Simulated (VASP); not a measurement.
Set up this calculation in VASP 6.6.1, as the native input.

- Task: single point
- Functional: PBEsol
- Potentials or basis: VASP PAW PBE potentials, release 64 (Cu, Pd)
- Cutoff: 520 eV
- k mesh: 14 × 14 × 14
- Occupations: fermi-dirac, width 0.05 eV
- Spin: no spin polarisation
- Dipole correction: no
- Further INCAR settings: ALGO = Normal; EDIFF = 1e-06; NBANDS = 18

The structure of CuPd lies in POSCAR:

```
CuPd
1.0
    2.9780066143      0.0000000000      0.0000000000
    0.0000000000      2.9780066143      0.0000000000
    0.0000000000      0.0000000000      2.9780066143
Cu Pd
1 1
Direct
    0.0000000000      0.0000000000      0.0000000000
    0.5000000000      0.5000000000      0.5000000000
```

This cell differs from its parent crystal: volume scaled by 0.99.

The input as run:

INCAR

```
SYSTEM = CuPd
ALGO     = Normal         ! electronic algorithm
EDIFF    = 1E-6           ! SCF threshold, eV
ENCUT    = 520            ! plane-wave cutoff, eV
GGA      = PS             ! functional
ISIF     = 2              ! what is computed and relaxed
ISMEAR   = -1             ! smearing method
LASPH    = .TRUE.         ! aspherical terms in the spheres
LCHARG   = .FALSE.        ! write CHGCAR
LREAL    = .FALSE.        ! projectors in reciprocal space
LWAVE    = .FALSE.        ! write WAVECAR
NBANDS   = 18             ! bands
NELM     = 60             ! most SCF steps
PREC     = Accurate       ! precision mode
SIGMA    = 0.05           ! smearing width, eV
```

KPOINTS

```
k-points
0
G
  14 14 14
  0 0 0
```

Potentials or basis: VASP PAW PBE potentials, release 64 (Cu, Pd).

Command:

```bash
$ cat potpaw_PBE.64/Cu/POTCAR potpaw_PBE.64/Pd/POTCAR > POTCAR
$ mpirun -np 1 vasp_std > vasp.out
```

It gave:

```yaml
Pressure: -2.7 GPa
```

Caveat: the PAW data sets were made with another functional, which shifts forces and pressure a little.

Run time: 58 s on 1 thread of Intel Xeon 8259CL (shared host), peak memory 0.19 GiB.
